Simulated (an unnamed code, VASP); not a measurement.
## Two plane-wave programs on ZnSb

```
Zn Sb
1.0
     3.47293    0.00000    0.00000
     0.00000    3.47293    0.00000
     0.00000    0.00000    3.86281
Zn Sb
1 1
Direct
  0.00000 0.00000 0.00000
  0.50000 0.50000 0.50000
```

Alike in both runs: task single point; functional PBE; k mesh 6 × 6 × 6; occupations gaussian, width 0.1 eV; no spin polarisation.

|  | VASP | unnamed code |
| --- | --- | --- |
| version | VASP 6.6.1 | unnamed code |
| potentials or method | VASP PAW PBE potentials, release 64 (Zn, Sb) | scalar-relativistic, plane waves, PAW |
| plane-wave cutoff (eV) | 520 | 420 |
| valence electrons in the cell | 17 | 27 |

VASP gave:

- gap on the k mesh at the Fermi level (eV): none
- pressure (GPa): -2.3
- largest component of the traceless stress (GPa): 0.94

Which values does the unnamed code return?

gap on the k mesh at the Fermi level (eV): none; pressure (GPa): -2.5; largest component of the traceless stress (GPa): 0.95.

A gap of «none» marks a metal or a gap that the smearing closes. With one functional, cell and mesh, what is left measures potentials, basis and numerics. The two sets of potentials don't hold the same shells in valence.

The runs have no spin-orbit coupling, so splittings on Sb are missing.

How long it took:

|  | VASP | unnamed code |
| --- | --- | --- |
| wall time | not given | 3.9 s |
| run on | 1 core | 1 thread |
| processor | Intel Xeon 6975P-C (Granite Rapids) | not recorded |
| launch command | `mpirun -np 1 vasp_std > vasp.out` | `dft run input.yaml --threads 1 --pin off --max-ram 1331MiB --backend cpu --events-out ev --progress --plain --runs-dir out` |

Each time is that of a single run on a shared host, so it is rough. A time includes anything else that the run computed. The unnamed code was a development build. These times show the scale of the cost.
